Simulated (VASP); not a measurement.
# Nd3Si2I (R-3m) in VASP: single point with PBE

Aim: the single point of Nd3Si2I with PBE.

Everything below comes from runs of VASP 6.6.1. Logs are shortened: lines on timing, memory, paths and dates and some standing lists are left out, and cuts for length are marked.

### Step 1. The cell of the first run

Symmetry: R-3m, No. 166, trigonal system. Conventional cell: a = 7.076 Å, b = 7.076 Å, c = 12.480 Å, α = 90.00°, β = 90.00°, γ = 120.00°. Within 3.8 Å of Nd (site symmetry 2/m) lie 2 I at 2.92 Å and 4 Nd at 3.54 Å and 6 Si at 3.59 to 3.74 Å. Within 3.2 Å of Si (site symmetry 3m) lie 1 Si at 2.42 Å. I (site symmetry -3m) has 6 Nd at 2.92 Å within 3.8 Å.

The cell was built from a structure type or drawn by symmetry, and may not be a known phase.

### Step 2. Single point, PBE

INCAR reads:

```
SYSTEM = Nd3Si2I
  PREC = Accurate
  ENCUT = 500
  EDIFF = 1E-6
  ISMEAR = 0
  SIGMA = 0.15
  LREAL = .FALSE.
  LASPH = .TRUE.
  NELM = 200
  ALGO = Normal
  ISIF = 2
  LWAVE = .FALSE.
  LCHARG = .FALSE.
  GGA = PE
  NBANDS = 33
  GGA_COMPAT = .FALSE.
  LMAXMIX = 6
```

KPOINTS reads:

```
regular mesh
0
G
  3 3 3
  0 0 0
```

POSCAR reads:

```
Nd3Si2I
1.0
    3.5380385386      2.0426875040      4.1598574545
   -3.5380385386      2.0426875040      4.1598574545
    0.0000000000     -4.0853750039      4.1598574566
Nd Si I
3 2 1
Direct
    0.0000000000      0.5000000000      0.0000000000
    0.5000000000      0.0000000000      0.0000000000
    0.0000000000      0.0000000000      0.5000000000
    0.5969486287      0.5969486287      0.5969486287
    0.4030513713      0.4030513713      0.4030513713
    0.0000000000      0.0000000000      0.0000000000
```

Potentials or basis: VASP PAW PBE potentials, release 64 (Nd_3, Si, I), 4f in core.

On the command line:

```console
cat potpaw_PBE.64/Nd_3/POTCAR potpaw_PBE.64/Si/POTCAR potpaw_PBE.64/I/POTCAR > POTCAR
mpirun -np 1 vasp_std > vasp.out
```

OUTCAR:

```text
SYSTEM = Nd3Si2I
   PREC = Accurate
   ENCUT = 500
   EDIFF = 1E-6
   ISMEAR = 0
   LREAL = .FALSE.
   LASPH = .TRUE.
   NELM = 200
   ISIF = 2
   GGA = PE

 ion  position               nearest neighbor table
   1  0.000  0.500  0.000-   6 2.92   6 2.92   3 3.54   3 3.54   2 3.54   2 3.54
   2  0.500  0.000  0.000-   6 2.92   6 2.92   3 3.54   3 3.54   1 3.54   1 3.54
   3  0.000  0.000  0.500-   6 2.92   6 2.92   2 3.54   1 3.54   1 3.54   2 3.54
   4  0.597  0.597  0.597-   5 2.42
   5  0.403  0.403  0.403-   4 2.42
   6  0.000  0.000  0.000-   1 2.92   2 2.92   1 2.92   2 2.92   3 2.92   3 2.92

  LATTYP: Found a trigonal (rhomboedric) cell.
 ALAT       =     5.8304976616
 COS(alpha) =     0.2635489884

  Lattice vectors:

 A1 = (   3.5380385386,   2.0426875040,   4.1598574545)
 A2 = (  -3.5380385386,   2.0426875040,   4.1598574545)
 A3 = (   0.0000000000,  -4.0853750039,   4.1598574566)

Analysis of symmetry for initial positions (statically):
=====================================================================
 Subroutine PRICEL returns:
 Original cell was already a primitive cell.

 Routine SETGRP: Setting up the symmetry group for a
 trigonal (rhombohedral) supercell.

 Subroutine GETGRP returns: Found 12 space group operations
 (whereof 12 operations were pure point group operations)
 out of a pool of 12 trial point group operations.

The static configuration has the point symmetry D_3d.

Analysis of symmetry for dynamics (positions and initial velocities):
=====================================================================
 Subroutine PRICEL returns:
 Original cell was already a primitive cell.

 Routine SETGRP: Setting up the symmetry group for a
 trigonal (rhombohedral) supercell.

 Subroutine GETGRP returns: Found 12 space group operations
 (whereof 12 operations were pure point group operations)
 out of a pool of 12 trial point group operations.

The dynamic configuration has the point symmetry D_3d.

 Subroutine INISYM returns: Found 12 space group operations
 (whereof 12 operations are pure point group operations),
 and found     1 'primitive' translations

----------------------------------------------------------------------------------------

                                     Primitive cell

  volume of cell :     180.3824

  direct lattice vectors                    reciprocal lattice vectors
     3.538038539  2.042687504  4.159857454     0.141321242  0.081591857  0.080130951
    -3.538038539  2.042687504  4.159857454    -0.141321242  0.081591857  0.080130951
     0.000000000 -4.085375004  4.159857457     0.000000000 -0.163183714  0.080130951

  length of vectors
     5.830497662  5.830497662  5.830497662     0.181796298  0.181796298  0.181796298

  position of ions in fractional coordinates (direct lattice)
     0.000000000  0.500000000  1.000000000
     0.500000000  0.000000000  1.000000000
     0.000000000  0.000000000  0.500000000
     0.596948629  0.596948629  0.596948629
     0.403051371  0.403051371  0.403051371
     0.000000000  0.000000000  0.000000000

  ion indices of the primitive-cell ions
   primitive index   ion index
                 1           1
                 2           2
                 3           3
                 4           4
                 5           5
                 6           6

----------------------------------------------------------------------------------------

 KPOINTS: regular mesh

Automatic generation of k-mesh.
 Grid dimensions read from file:
 generate k-points for:    3    3    3

 Generating k-lattice:

  Cartesian coordinates                     Fractional coordinates (reciprocal lattice)
     0.047107081  0.027197286  0.026710317     0.333333333  0.000000000  0.000000000
    -0.047107081  0.027197286  0.026710317     0.000000000  0.333333333  0.000000000
     0.000000000 -0.054394571  0.026710317    -0.000000000 -0.000000000  0.333333333

  Length of vectors
     0.060598766  0.060598766  0.060598766

  Shift w.r.t. Gamma in fractional coordinates (k-lattice)
     0.000000000  0.000000000  0.000000000

 Subroutine IBZKPT returns following result:
 ===========================================

 Found      6 irreducible k-points:

 Following reciprocal coordinates:
            Coordinates               Weight
  0.000000  0.000000  0.000000      1.000000
  0.333333  0.000000  0.000000      6.000000
  0.333333  0.333333  0.000000      6.000000
 -0.333333  0.333333  0.000000      6.000000
  0.333333  0.333333  0.333333      2.000000
 -0.333333  0.333333  0.333333      6.000000
   k-points           NKPTS =      6   k-points in BZ     NKDIM =      6   number of bands    NBANDS=     33
   number of dos      NEDOS =    301   number of ions     NIONS =      6
   total plane-waves  NPLWV = 110592
   dimension x,y,z NGX =    48 NGY =   48 NGZ =   48
   dimension x,y,z NGXF=    96 NGYF=   96 NGZF=   96
   ions per type =               3   2   1
   NGX,Y,Z   is equivalent  to a cutoff of  13.69, 13.69, 13.69 a.u.
   NGXF,Y,Z  is equivalent  to a cutoff of  27.37, 27.37, 27.37 a.u.
 SYSTEM =  Nd3Si2I
   PREC   = accura    normal or accurate (medium, high low for compatibility)
   ISTART =      0    job   : 0-new  1-cont  2-samecut
   ICHARG =      2    charge: 1-file 2-atom 10-const
   ISPIN  =      1    spin polarized calculation?
   LNONCOLLINEAR =      F non collinear calculations
   LSORBIT =      F    spin-orbit coupling
   LASPH  =      T    aspherical Exc in radial PAW
   ENCUT  =  500.0 eV  36.75 Ry    6.06 a.u.  10.63 10.63 10.63*2*pi/ulx,y,z
   NELM   =    200;   NELMIN=  2; NELMDL= -5     # of ELM steps
   EDIFF  = 0.1E-05   stopping-criterion for ELM
   LREAL  =      F    real-space projection
   EDIFFG = 0.1E-04   stopping-criterion for IOM
   NSW    =      0    number of steps for IOM
   IBRION =     -1    ionic relax: 0-MD 1-quasi-New 2-CG
   NFREE  =      0    steps in history (QN), initial steepest desc. (CG)
   ISIF   =      2    stress and relaxation
   ISYM   =      2    0-nonsym 1-usesym 2-fastsym
   POTIM  = 0.5000    time-step for ionic-motion
   TEBEG  =    0.0;   TEEND  =   0.0 temperature during run
   PSTRESS=    0.0 pullay stress
   NELECT =      48.0000    total number of electrons
   NUPDOWN=      -1.0000    fix difference up-down
   EMIN   =  10.00;   EMAX   =-10.00  energy-range for DOS
   EFERMI =   0.00;   METHOD = LEGACY
   ISMEAR =     0;   SIGMA  =   0.15  broadening in eV -4-tet -1-fermi 0-gaus
   EFERMI_NEDOS =   21; number of points for ismear=-14 and -15
   IALGO  =     38    algorithm
   IMIX   =      4    mixing-type and parameters
     AMIX     =   0.40;   BMIX     =  1.00
     AMIX_MAG =   1.60;   BMIX_MAG =  1.00
  volume/ion in A,a.u.               =      30.06       202.88
  Fermi-wavevector in a.u.,A,eV,Ry     =   1.052989  1.989861 15.085948  1.108786
  Thomas-Fermi vector in A             =   2.188093
   LORBIT       =      0    0 simple, 1 ext, 2 COOP (PROOUT), +10 PAW based schemes
   GGA     = PE    functional components
   LHFCALC =     F    Hartree Fock is set to
   AEXX    =    0.0000 exact exchange contribution
   IVDW    =     0    specifies the selected vdW correction
   LEPSILON=     F    determine dielectric tensor
   LRPA    =     F    only Hartree local field effects (RPA)
 non-spin polarized calculation
 Gauss-broadening in eV      SIGMA  =   0.15
  energy-cutoff  :      500.00
  volume of cell :      180.38
 maximum number of plane-waves:      4593
 NGX is ok and might be reduce to    42
   NGX = 21   NGY = 21   NGZ = 21

 number of electron      48.0000001 magnetization

 Free energy of the ion-electron system (eV)
  ---------------------------------------------------
  ext. energy  EPLUGINS =         0.00000000
  ---------------------------------------------------
  free energy    TOTEN  =       -26.57683915 eV

  energy without entropy =      -26.49130247  energy(sigma->0) =      -26.53407081

 E-fermi :   4.8113     XC(G=0):  -9.5160

 val. band max:        4.7744224198   @ k =  -0.3333   0.3333   0.3333
 cond. band min:       4.8250329835   @ k =   0.3333   0.3333   0.0000
 fundamental gap:      0.0506105637
 Fermi energy:         4.8113489215

 k-point     1 :       0.0000    0.0000    0.0000
  band No.  band energies     occupation
      1     -33.6063      2.00000
      2     -33.5006      2.00000
      3     -33.5006      2.00000
      4     -15.5240      2.00000
      5     -15.0243      2.00000
      6     -15.0243      2.00000
[... 25 lines left out ...]
     32       7.6571      0.00000
     33       7.8528      0.00000

 k-point     2 :       0.3333    0.0000    0.0000
  band No.  band energies     occupation
      1     -33.5842      2.00000
      2     -33.5233      2.00000
      3     -33.5006      2.00000
      4     -15.3882      2.00000
      5     -15.1216      2.00000
      6     -14.9521      2.00000
[... 25 lines left out ...]
     32       7.1468      0.00000
     33       7.6535      0.00000

 k-point     3 :       0.3333    0.3333    0.0000
  band No.  band energies     occupation
      1     -33.5822      2.00000
      2     -33.5226      2.00000
      3     -33.5034      2.00000
      4     -15.5734      2.00000
      5     -15.0553      2.00000
      6     -14.8748      2.00000
[... 25 lines left out ...]
     32       7.1972      0.00000
     33       7.6767      0.00000

 k-point     4 :      -0.3333    0.3333    0.0000
  band No.  band energies     occupation
      1     -33.5547      2.00000
      2     -33.5513      2.00000
      3     -33.5024      2.00000
      4     -15.4373      2.00000
      5     -15.1437      2.00000
      6     -14.8473      2.00000
[... 25 lines left out ...]
     32       7.1024      0.00000
     33       7.3381      0.00000

 k-point     5 :       0.3333    0.3333    0.3333
  band No.  band energies     occupation
      1     -33.6011      2.00000
      2     -33.5033      2.00000
      3     -33.5033      2.00000
      4     -15.8536      2.00000
      5     -14.9519      2.00000
      6     -14.9519      2.00000
[... 25 lines left out ...]
     32       7.5791      0.00000
     33       7.5791      0.00000

 k-point     6 :      -0.3333    0.3333    0.3333
  band No.  band energies     occupation
      1     -33.5792      2.00000
      2     -33.5257      2.00000
      3     -33.5033      2.00000
      4     -15.7318      2.00000
      5     -14.9710      2.00000
      6     -14.8509      2.00000
[... 25 lines left out ...]
     32       7.0135      0.00000
     33       7.4763      0.00000

------------------------ aborting loop because EDIFF is reached ----------------------------------------

  FORCE on cell =-STRESS in cart. coord.  units (eV):
  Direction    XX          YY          ZZ          XY          YZ          ZX
  --------------------------------------------------------------------------------------
  -------------------------------------------------------------------------------------
  Total        0.1750443      0.1750443     -0.3027678      0.0000000     -0.0000000     -0.0000000
  in kB        1.5547639      1.5547639     -2.6892184      0.0000000     -0.0000000     -0.0000000
  external PRESSURE =       0.1401031 kB  Pullay stress =       0.0000000 kB

 VOLUME and BASIS-vectors are now :
 -----------------------------------------------------------------------------
  energy-cutoff  :      500.00
  volume of cell :      180.38
      direct lattice vectors                 reciprocal lattice vectors
     3.538038539  2.042687504  4.159857454     0.141321242  0.081591857  0.080130951
    -3.538038539  2.042687504  4.159857454    -0.141321242  0.081591857  0.080130951
     0.000000000 -4.085375004  4.159857457     0.000000000 -0.163183714  0.080130951

 POSITION                                       TOTAL-FORCE (eV/Angst)
 -----------------------------------------------------------------------------------
     -1.76902      1.02134      2.07993         0.000000      0.000000     -0.000000
      1.76902      1.02134      2.07993         0.000000     -0.000000      0.000000
      0.00000     -2.04269      2.07993        -0.000000      0.000000     -0.000000
      0.00000      0.00000      7.44966         0.000000      0.000000      0.070078
      0.00000      0.00000      5.02991         0.000000     -0.000000     -0.070078
      0.00000      0.00000      0.00000         0.000000     -0.000000      0.000000
 -----------------------------------------------------------------------------------
    total drift:                               -0.000000     -0.000000      0.000000

  FREE ENERGIE OF THE ION-ELECTRON SYSTEM (eV)
  ---------------------------------------------------
  free  energy   TOTEN  =       -26.5768391511 eV

  energy  without entropy=      -26.4913024669  energy(sigma->0) =      -26.53407081
```

It took 43 s on 1 thread of AMD EPYC 7R13 (Zen 3), shared host; peak memory 0.29 GiB.

Results:

```yaml
Free_energy: -26.5768 eV
Pressure: 0.0 GPa
Largest_force: 0.070 eV/Å
Band_gap_on_the_k_mesh: zero (bands 24 and 25 overlap by 0.99 eV)
```

Forces in eV/Å, atoms in the order of the input:
```
Nd   0.000  0.000  0.000
Nd   0.000  0.000  0.000
Nd   0.000  0.000  0.000
Si   0.000  0.000  0.070
Si   0.000  0.000 -0.070
I    0.000  0.000  0.000
```

Caveat: the k points lie up to 0.38 Å⁻¹ apart, too coarse for converged energies and pressures of a metal; spin-orbit coupling is left out, which moves the levels of the heavy elements; the 4f electrons are frozen in the core, so they carry no moment and show no levels; the run has no spin polarisation. Spin polarisation is off, so any magnetic state and its effect on volume and gap are missing.
